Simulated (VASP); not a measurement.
# VPt3: the relaxed cell at several levels

How close do the usual functionals, with and without dispersion, come to the cell of VPt3? The levels: PBEsol, LDA, PBE, r2SCAN and PBEsol + D3(BJ). The start is a cell from a database of measured crystal structures.

Calculated with VASP 6.6.1; PBEsol, spin-polarised from a ferromagnetic start (one magnetic atom a cell); plane waves and PAW (V_sv, Pt), in the first sound run; inputs show where later runs differ.

**1. The structure**

Before any relaxation, the start is as follows. The structure is cubic, space group Pm-3m (No. 221). The conventional cell has a = 3.879 Å, b = 3.879 Å, c = 3.879 Å, α = 90.00°, β = 90.00°, γ = 90.00°. Nearest to V lie 12 Pt at 2.74 Å. Pt has 4 V at 2.74 Å and 8 Pt at 2.74 Å nearest. Farther neighbours are not listed.

Structure file:

```
V Pt
1.0
     3.87900    0.00000    0.00000
     0.00000    3.87900    0.00000
     0.00000    0.00000    3.87900
V Pt
1 3
Direct
  0.00000 0.00000 0.00000
  0.00000 0.50000 0.50000
  0.50000 0.00000 0.50000
  0.50000 0.50000 0.00000
```

**2. Relaxation with PBEsol**

Properties are meant for the cell that this level of theory prefers, so cell and atoms are relaxed first (ISIF = 3) until forces and stress are small; EDIFFG sets the threshold. PBEsol restores the gradient expansion of exchange and is tuned for the cells of solids.

INCAR

```
SYSTEM = VPt3
PREC = Accurate
ENCUT = 520
EDIFF = 1E-06
NELM = 100
ISMEAR = -1
SIGMA = 0.05
LREAL = .FALSE.
ALGO = Normal
GGA = PS
NBANDS = 31
ISPIN = 2
MAGMOM = 2 0 0 0
LASPH = .TRUE.
LMAXMIX = 4
LORBIT = 11
LWAVE = .FALSE.
LCHARG = .FALSE.
KPAR = 2
IBRION = 2
NSW = 60
ISIF = 3
EDIFFG = -0.01
```

POSCAR

```
VPt3
1.0
    3.8790000000      0.0000000000      0.0000000000
    0.0000000000      3.8790000000      0.0000000000
    0.0000000000      0.0000000000      3.8790000000
V Pt
1 3
Direct
    0.0000000000      0.0000000000      0.0000000000
    0.0000000000      0.5000000000      0.5000000000
    0.5000000000      0.0000000000      0.5000000000
    0.5000000000      0.5000000000      0.0000000000
```

KPOINTS

```
Automatic mesh
0
Gamma
6 6 6
0 0 0
```

Potentials, in the order of the species: V_sv and Pt (PBE family, release 64).

Launch:

```
$ mpirun -np 2 vasp_std
```

Output:

```text
[banner, memory and clock lines left out]
running    2 mpi-ranks, on    1 nodes
 distrk:  each k-point on    1 cores,    2 groups
 distr:  one band on    1 cores,    1 groups

 POSCAR found type information on POSCAR V Pt
 POSCAR found :  2 types and       4 ions
|                                                                             |
|               ----> ADVICE to this user running VASP <----                  |
|                                                                             |
|     You enforced a specific xc type in the INCAR file but a different       |
|     [... a line on the potential file left out ...]
|     I HOPE YOU KNOW WHAT YOU ARE DOING!                                     |
|                                                                             |

 LDA part: xc-table for (Slater+PW92), standard interpolation
 POSCAR, INCAR and KPOINTS ok, starting setup
 FFT: planning ... GRIDC
 FFT: planning ... GRID_SOFT
 FFT: planning ... GRID
 WAVECAR not read
 entering main loop
       N       E                     dE             d eps       ncg     rms          rms(c)
DAV:   1     0.348203814528E+03    0.34820E+03   -0.21619E+04  2480   0.142E+03
DAV:   2    -0.241149228541E+02   -0.37232E+03   -0.35376E+03  2648   0.377E+02
DAV:   3    -0.355207814465E+02   -0.11406E+02   -0.11157E+02  2844   0.711E+01
DAV:   4    -0.356348317848E+02   -0.11405E+00   -0.11398E+00  2753   0.704E+00
DAV:   5    -0.356366954237E+02   -0.18636E-02   -0.18635E-02  2844   0.971E-01    0.295E+01
DAV:   6    -0.389691897005E+02   -0.33325E+01   -0.40992E+01  2508   0.366E+01    0.301E+01
DAV:   7    -0.336721538099E+02    0.52970E+01   -0.48553E+01  2721   0.559E+01    0.156E+01
DAV:   8    -0.324156847850E+02    0.12565E+01   -0.15510E+00  2522   0.929E+00    0.649E+00
DAV:   9    -0.322692841476E+02    0.14640E+00   -0.55748E-01  2780   0.383E+00    0.283E+00
DAV:  10    -0.323443116370E+02   -0.75027E-01   -0.13563E-01  2755   0.158E+00    0.250E+00
DAV:  11    -0.323389597702E+02    0.53519E-02   -0.56503E-02  2675   0.128E+00    0.109E+00
DAV:  12    -0.323369300275E+02    0.20297E-02   -0.83425E-03  2662   0.495E-01    0.570E-01
DAV:  13    -0.323369097801E+02    0.20247E-04   -0.14830E-03  2715   0.206E-01    0.290E-01
DAV:  14    -0.323366458158E+02    0.26396E-03   -0.12426E-03  2763   0.201E-01    0.500E-02
DAV:  15    -0.323366779770E+02   -0.32161E-04   -0.11655E-04  2827   0.585E-02    0.795E-02
DAV:  16    -0.323366665471E+02    0.11430E-04   -0.79647E-05  2669   0.537E-02    0.184E-02
DAV:  17    -0.323366666833E+02   -0.13619E-06   -0.90434E-06  2411   0.171E-02
   1 F= -.32336667E+02 E0= -.32316561E+02  d E =-.323367E+02  mag=     1.2724
 curvature:   0.00 expect dE= 0.000E+00 dE for cont linesearch  0.000E+00
 trial: gam= 0.00000 g(F)=  0.000E+00 g(S)=  0.231E-01 ort = 0.000E+00 (trialstep = 0.100E+01)
 search vector abs. value=  0.231E-01
 bond charge predicted
       N       E                     dE             d eps       ncg     rms          rms(c)
DAV:   1    -0.327262834622E+02   -0.38962E+00   -0.80546E+00  2508   0.239E+01    0.594E+00
DAV:   2    -0.325354227464E+02    0.19086E+00   -0.16982E+00  2508   0.106E+01    0.564E+00
DAV:   3    -0.324322760880E+02    0.10315E+00   -0.21650E+00  2529   0.901E+00    0.405E+00
DAV:   4    -0.323198840165E+02    0.11239E+00   -0.22126E-01  2522   0.370E+00    0.985E-01
DAV:   5    -0.323182685867E+02    0.16154E-02   -0.20907E-02  2684   0.713E-01    0.442E-01
DAV:   6    -0.323183097307E+02   -0.41144E-04   -0.97498E-04  2529   0.245E-01    0.216E-01
DAV:   7    -0.323179793413E+02    0.33039E-03   -0.12544E-03  2665   0.202E-01    0.566E-02
DAV:   8    -0.323180043937E+02   -0.25052E-04   -0.51832E-05  2648   0.488E-02    0.253E-02
DAV:   9    -0.323180052116E+02   -0.81788E-06   -0.17302E-05  2598   0.249E-02    0.732E-03
DAV:  10    -0.323180051644E+02    0.47154E-07   -0.49487E-07  1303   0.618E-03
   2 F= -.32318005E+02 E0= -.32298503E+02  d E =0.186615E-01  mag=     1.2750
 trial-energy change:    0.018662  1 .order    0.019313   -0.023084    0.061710
 step:   0.2816(harm=  0.2722)  dis= 0.00000  next Energy=   -32.339931 (dE=-0.326E-02)
 bond charge predicted
       N       E                     dE             d eps       ncg     rms          rms(c)
DAV:   1    -0.325524067592E+02   -0.23440E+00   -0.42265E+00  2508   0.174E+01    0.420E+00
DAV:   2    -0.325054962710E+02    0.46910E-01   -0.12655E+00  2501   0.895E+00    0.472E+00
DAV:   3    -0.323739146590E+02    0.13158E+00   -0.10109E+00  2508   0.598E+00    0.274E+00
DAV:   4    -0.323408719979E+02    0.33043E-01   -0.14223E-01  2494   0.278E+00    0.551E-01
DAV:   5    -0.323403050099E+02    0.56699E-03   -0.79852E-03  2543   0.672E-01    0.431E-01
DAV:   6    -0.323402103825E+02    0.94627E-04   -0.51004E-04  2606   0.147E-01    0.218E-01
DAV:   7    -0.323399997363E+02    0.21065E-03   -0.50635E-04  2666   0.144E-01    0.357E-02
DAV:   9    -0.323400015787E+02   -0.97459E-06   -0.24797E-06  1825   0.105E-02
   3 F= -.32340002E+02 E0= -.32320073E+02  d E =-.333490E-02  mag=     1.2731
 curvature:  -0.14 expect dE=-0.662E-06 dE for cont linesearch -0.662E-06
 trial: gam= 0.00000 g(F)=  0.179E-64 g(S)=  0.486E-05 ort =-0.335E-03 (trialstep = 0.856E+00)
 search vector abs. value=  0.486E-05
 reached required accuracy - stopping structural energy minimisation
```

It took 55 s on 2 MPI ranks of Intel Xeon 6975P-C (Granite Rapids), shared host; peak memory 0.42 GiB; 1.8 min of CPU time.

The logs omit lines about the potential files and the build; timing stands in the text.

Parts of OUTCAR (step 2):

```text
ion  position               nearest neighbor table
   1  0.000  0.000  0.000-   2 2.74   3 2.74   4 2.74   2 2.74   3 2.74   2 2.74   4 2.74   2 2.74
                             3 2.74   4 2.74   3 2.74   4 2.74
   2  0.000  0.500  0.500-   1 2.74   3 2.74   4 2.74   1 2.74   4 2.74   1 2.74   3 2.74   1 2.74
                             3 2.74   4 2.74   4 2.74   3 2.74
   3  0.500  0.000  0.500-   1 2.74   2 2.74   4 2.74   1 2.74   4 2.74   2 2.74   4 2.74   4 2.74
                             1 2.74   2 2.74   1 2.74   2 2.74
   4  0.500  0.500  0.000-   1 2.74   2 2.74   3 2.74   2 2.74   3 2.74   1 2.74   3 2.74   3 2.74
                             1 2.74   2 2.74   2 2.74   1 2.74

  LATTYP: Found a simple cubic cell.
 ALAT       =     3.8790000000

 Subroutine GETGRP returns: Found 48 space group operations
 (whereof 48 operations were pure point group operations)

The static configuration has the point symmetry O_h .

 Found     20 irreducible k-points:

   k-points           NKPTS =     20   k-points in BZ     NKDIM =     20   number of bands    NBANDS=     31

   dimension x,y,z NGX =    30 NGY =   30 NGZ =   30
   dimension x,y,z NGXF=    60 NGYF=   60 NGZF=   60

   ENCUT  =  520.0 eV  38.22 Ry    6.18 a.u.   7.21  7.21  7.21*2*pi/ulx,y,z

   NELECT =      43.0000    total number of electrons

 k-points in reciprocal lattice and weights: Automatic mesh
   0.00000000  0.00000000  0.00000000       0.005
   0.16666667  0.00000000  0.00000000       0.028
   0.33333333  0.00000000  0.00000000       0.028
   0.50000000  0.00000000  0.00000000       0.014
   0.16666667  0.16666667  0.00000000       0.056
   0.33333333  0.16666667  0.00000000       0.111
   0.50000000  0.16666667  0.00000000       0.056
   0.33333333  0.33333333  0.00000000       0.056
   0.50000000  0.33333333  0.00000000       0.056
[...]
0.50000000  0.50000000  0.33333333       0.028
   0.50000000  0.50000000  0.50000000       0.005

 average (electrostatic) potential at core
       1 -69.3241       2 -62.8350       3 -62.8350       4 -62.8350

 E-fermi :  11.4915

 spin component 1
 k-point     1 :       0.0000    0.0000    0.0000
  band No.  band energies     occupation
    ...
     13       8.0061      1.00000
     14       8.0061      1.00000
     15       9.9950      1.00000
     16       9.9950      1.00000
     17      11.2917      0.98194
     18      11.8286      0.00118
     19      11.8286      0.00118
     20      11.8286      0.00118
     21      12.2685      0.00000
     22      12.2685      0.00000
    ...

 k-point     2 :       0.1667    0.0000    0.0000
  band No.  band energies     occupation
    ...
     15       9.6788      1.00000
     16      10.0553      1.00000
     17      10.4318      1.00000
     18      10.4318      1.00000
     19      10.9370      0.99998
     20      11.5123      0.39718
     21      11.8296      0.00115
     22      12.1138      0.00000
     23      12.1373      0.00000
     24      12.1561      0.00000
    ...

 k-point     3 :       0.3333    0.0000    0.0000
  band No.  band energies     occupation
    ...
     18       9.3149      1.00000
     19       9.8407      1.00000
     20      10.3183      1.00000
     21      11.3146      0.97171
     22      11.3146      0.97171
     23      11.4930      0.49228
     24      11.8294      0.00116
     25      11.8316      0.00111
     26      12.8700      0.00000
     27      17.3965      0.00000
    ...

 k-point     4 :       0.5000    0.0000    0.0000
  band No.  band energies     occupation
    ...
     19       9.1465      1.00000
     20      10.3799      1.00000
     21      10.8351      1.00000
     22      10.8351      1.00000
     23      11.1797      0.99805
     24      11.6820      0.02164
     25      11.8325      0.00109
     26      12.8685      0.00000
     27      18.7906      0.00000
     28      19.3175      0.00000
    ...

 k-point     5 :       0.1667    0.1667    0.0000
  band No.  band energies     occupation
    ...
     17       9.8553      1.00000
     18       9.8695      1.00000
     19      10.6990      1.00000
     20      10.7743      1.00000
     21      11.3947      0.87383
     22      11.8319      0.00110
     23      11.8792      0.00043
     24      12.1789      0.00000
     25      12.5484      0.00000
     26      13.6121      0.00000
    ...

 k-point     6 :       0.3333    0.1667    0.0000
  band No.  band energies     occupation
    ...
     18       9.4029      1.00000
     19       9.9853      1.00000
     20      10.1950      1.00000
     21      10.9844      0.99996
     22      11.3222      0.96726
     23      11.5627      0.19386
     24      11.6761      0.02431
     25      12.3901      0.00000
     26      12.4590      0.00000
     27      15.5972      0.00000
    ...

  Total        0.0115955      0.0115955      0.0115955      0.0000000     -0.0000000      0.0000000
  in kB        0.3209061      0.3209061      0.3209061      0.0000000     -0.0000000      0.0000000
  external PRESSURE =       0.3209061 kB  Pullay stress =       0.0000000 kB

  energy-cutoff  :      520.00
  volume of cell :       57.89
      direct lattice vectors                 reciprocal lattice vectors
     3.868478751  0.000000000 -0.000000000     0.258499546 -0.000000000  0.000000000
     0.000000000  3.868478751  0.000000000    -0.000000000  0.258499546 -0.000000000
    -0.000000000  0.000000000  3.868478751     0.000000000 -0.000000000  0.258499546

 POSITION                                       TOTAL-FORCE (eV/Angst)
 -----------------------------------------------------------------------------------
      0.00000      0.00000      0.00000        -0.000000      0.000000      0.000000
      0.00000      1.93424      1.93424         0.000000     -0.000000      0.000000
      1.93424      0.00000      1.93424        -0.000000      0.000000      0.000000
      1.93424      1.93424      0.00000        -0.000000     -0.000000      0.000000
 -----------------------------------------------------------------------------------
    total drift:                                0.000000      0.000000     -0.000000

  FREE ENERGIE OF THE ION-ELECTRON SYSTEM (eV)
  ---------------------------------------------------
  free  energy   TOTEN  =       -32.3400015787 eV

  energy  without entropy=      -32.3001448617  energy(sigma->0) =      -32.32007322

 reached required accuracy - stopping structural energy minimisation

 total charge
# of ion       s       p       d       tot
------------------------------------------
    1        2.264   6.194   2.955  11.412
    2        0.696   0.699   8.046   9.441
    3        0.696   0.699   8.046   9.441
    4        0.696   0.699   8.046   9.441
--------------------------------------------------
tot          4.352   8.290  27.092  39.735

 magnetization (x)
# of ion       s       p       d       tot
------------------------------------------
    1        0.013   0.016   1.342   1.371
    2       -0.006   0.000  -0.065  -0.071
    3       -0.006   0.000  -0.065  -0.071
    4       -0.006   0.000  -0.065  -0.071
--------------------------------------------------
tot         -0.006   0.017   1.148   1.158

[... 6 further parts left out ...]
```

CONTCAR:

```
VPt3
   1.00000000000000
     3.8684787513647798    0.0000000000000000   -0.0000000000000000
     0.0000000000000000    3.8684787513647798    0.0000000000000000
    -0.0000000000000000    0.0000000000000000    3.8684787513647798
  V               Pt
     1     3
Direct
     0.0000000000000000    0.0000000000000000    0.0000000000000000
     0.0000000000000000    0.5000000000000000    0.5000000000000000
     0.5000000000000000    0.0000000000000000    0.5000000000000000
     0.5000000000000000    0.5000000000000000    0.0000000000000000
```

The cell holds one magnetic atom, so no antiferromagnetic order fits into it. The k-mesh is coarse for a metal. The PAW data sets were made with PBE, which is usual practice but a small mismatch for other functionals. The run keeps the 48 symmetry operations of its start, so it cannot find a distortion of lower symmetry.

The steps of the relaxation:

```csv
step,energy less that of the first step (eV),largest force (eV/Å),pressure (GPa),volume (Å³)
1,0.0000,0.0000,-2.19,58.37
2,0.0187,0.0000,6.03,56.70
3,-0.0033,0.0000,0.03,57.89
```

```csv
"conventional cell, symmetrised",before,after,change
a (Å),3.879,3.868,-0.3 %
b (Å),3.879,3.868,-0.3 %
c (Å),3.879,3.868,-0.3 %
volume (Å³/atom),14.59,14.47,-0.8 %
```

Final coordinates:

```xyz
4
Lattice="3.8685 0.0000 0.0000 0.0000 3.8685 0.0000 0.0000 0.0000 3.8685" Properties=species:S:1:pos:R:3 pbc="T T T"
V     0.0000    0.0000    0.0000
Pt    0.0000    1.9342    1.9342
Pt    1.9342    0.0000    1.9342
Pt    1.9342    1.9342    0.0000
```

This step gave:

```
electrons                                         : 43
bands                                             : 31
irreducible k-points                              : 20
symmetry operations                               : 48
free energy (TOTEN)                               : -32.34 eV
energy at zero smearing                           : -32.32 eV
Fermi energy                                      : 11.49 eV
pressure                                          : 0.03209 GPa
moment of the cell, from the last line of the log : 1.273 μB
metallic                                          : yes
SCF cycles over all ionic steps                   : 36
```

Spin moment in the PAW sphere by atom:

```csv
atom,spin moment in the PAW sphere (μB)
V1,1.37
Pt2,-0.07
Pt3,-0.07
Pt4,-0.07
```

It ends with forces that vanish by symmetry and a pressure of 0.03 GPa. The volume lies -0.8 % from that of the database's start, which holds the thermal and zero-point expansion of its experiment. The conventional cell has a = 3.868 Å. The largest moment is 1.37 μB.

(Part 1 of 3 ends here.)

[Lines on the potential files, build, host, timing and source positions are cut from VASP's logs without a mark.]

[Logs are printed without paths, hosts, clocks, repeated set-up lines and the standing remarks that a program may print on its own settings, such as how far it seeks lower states.]

[Hosts, paths, dates, database ids (printed as entryN), source tags and the programs' standing remarks are cut or masked in the printed files.]

[A measured line is paired with the nearest computed mode of its activity, which favours agreement.]

[In band tables of VASP the shares of atoms and orbitals are scaled to a sum of 1 inside the atoms' spheres.]
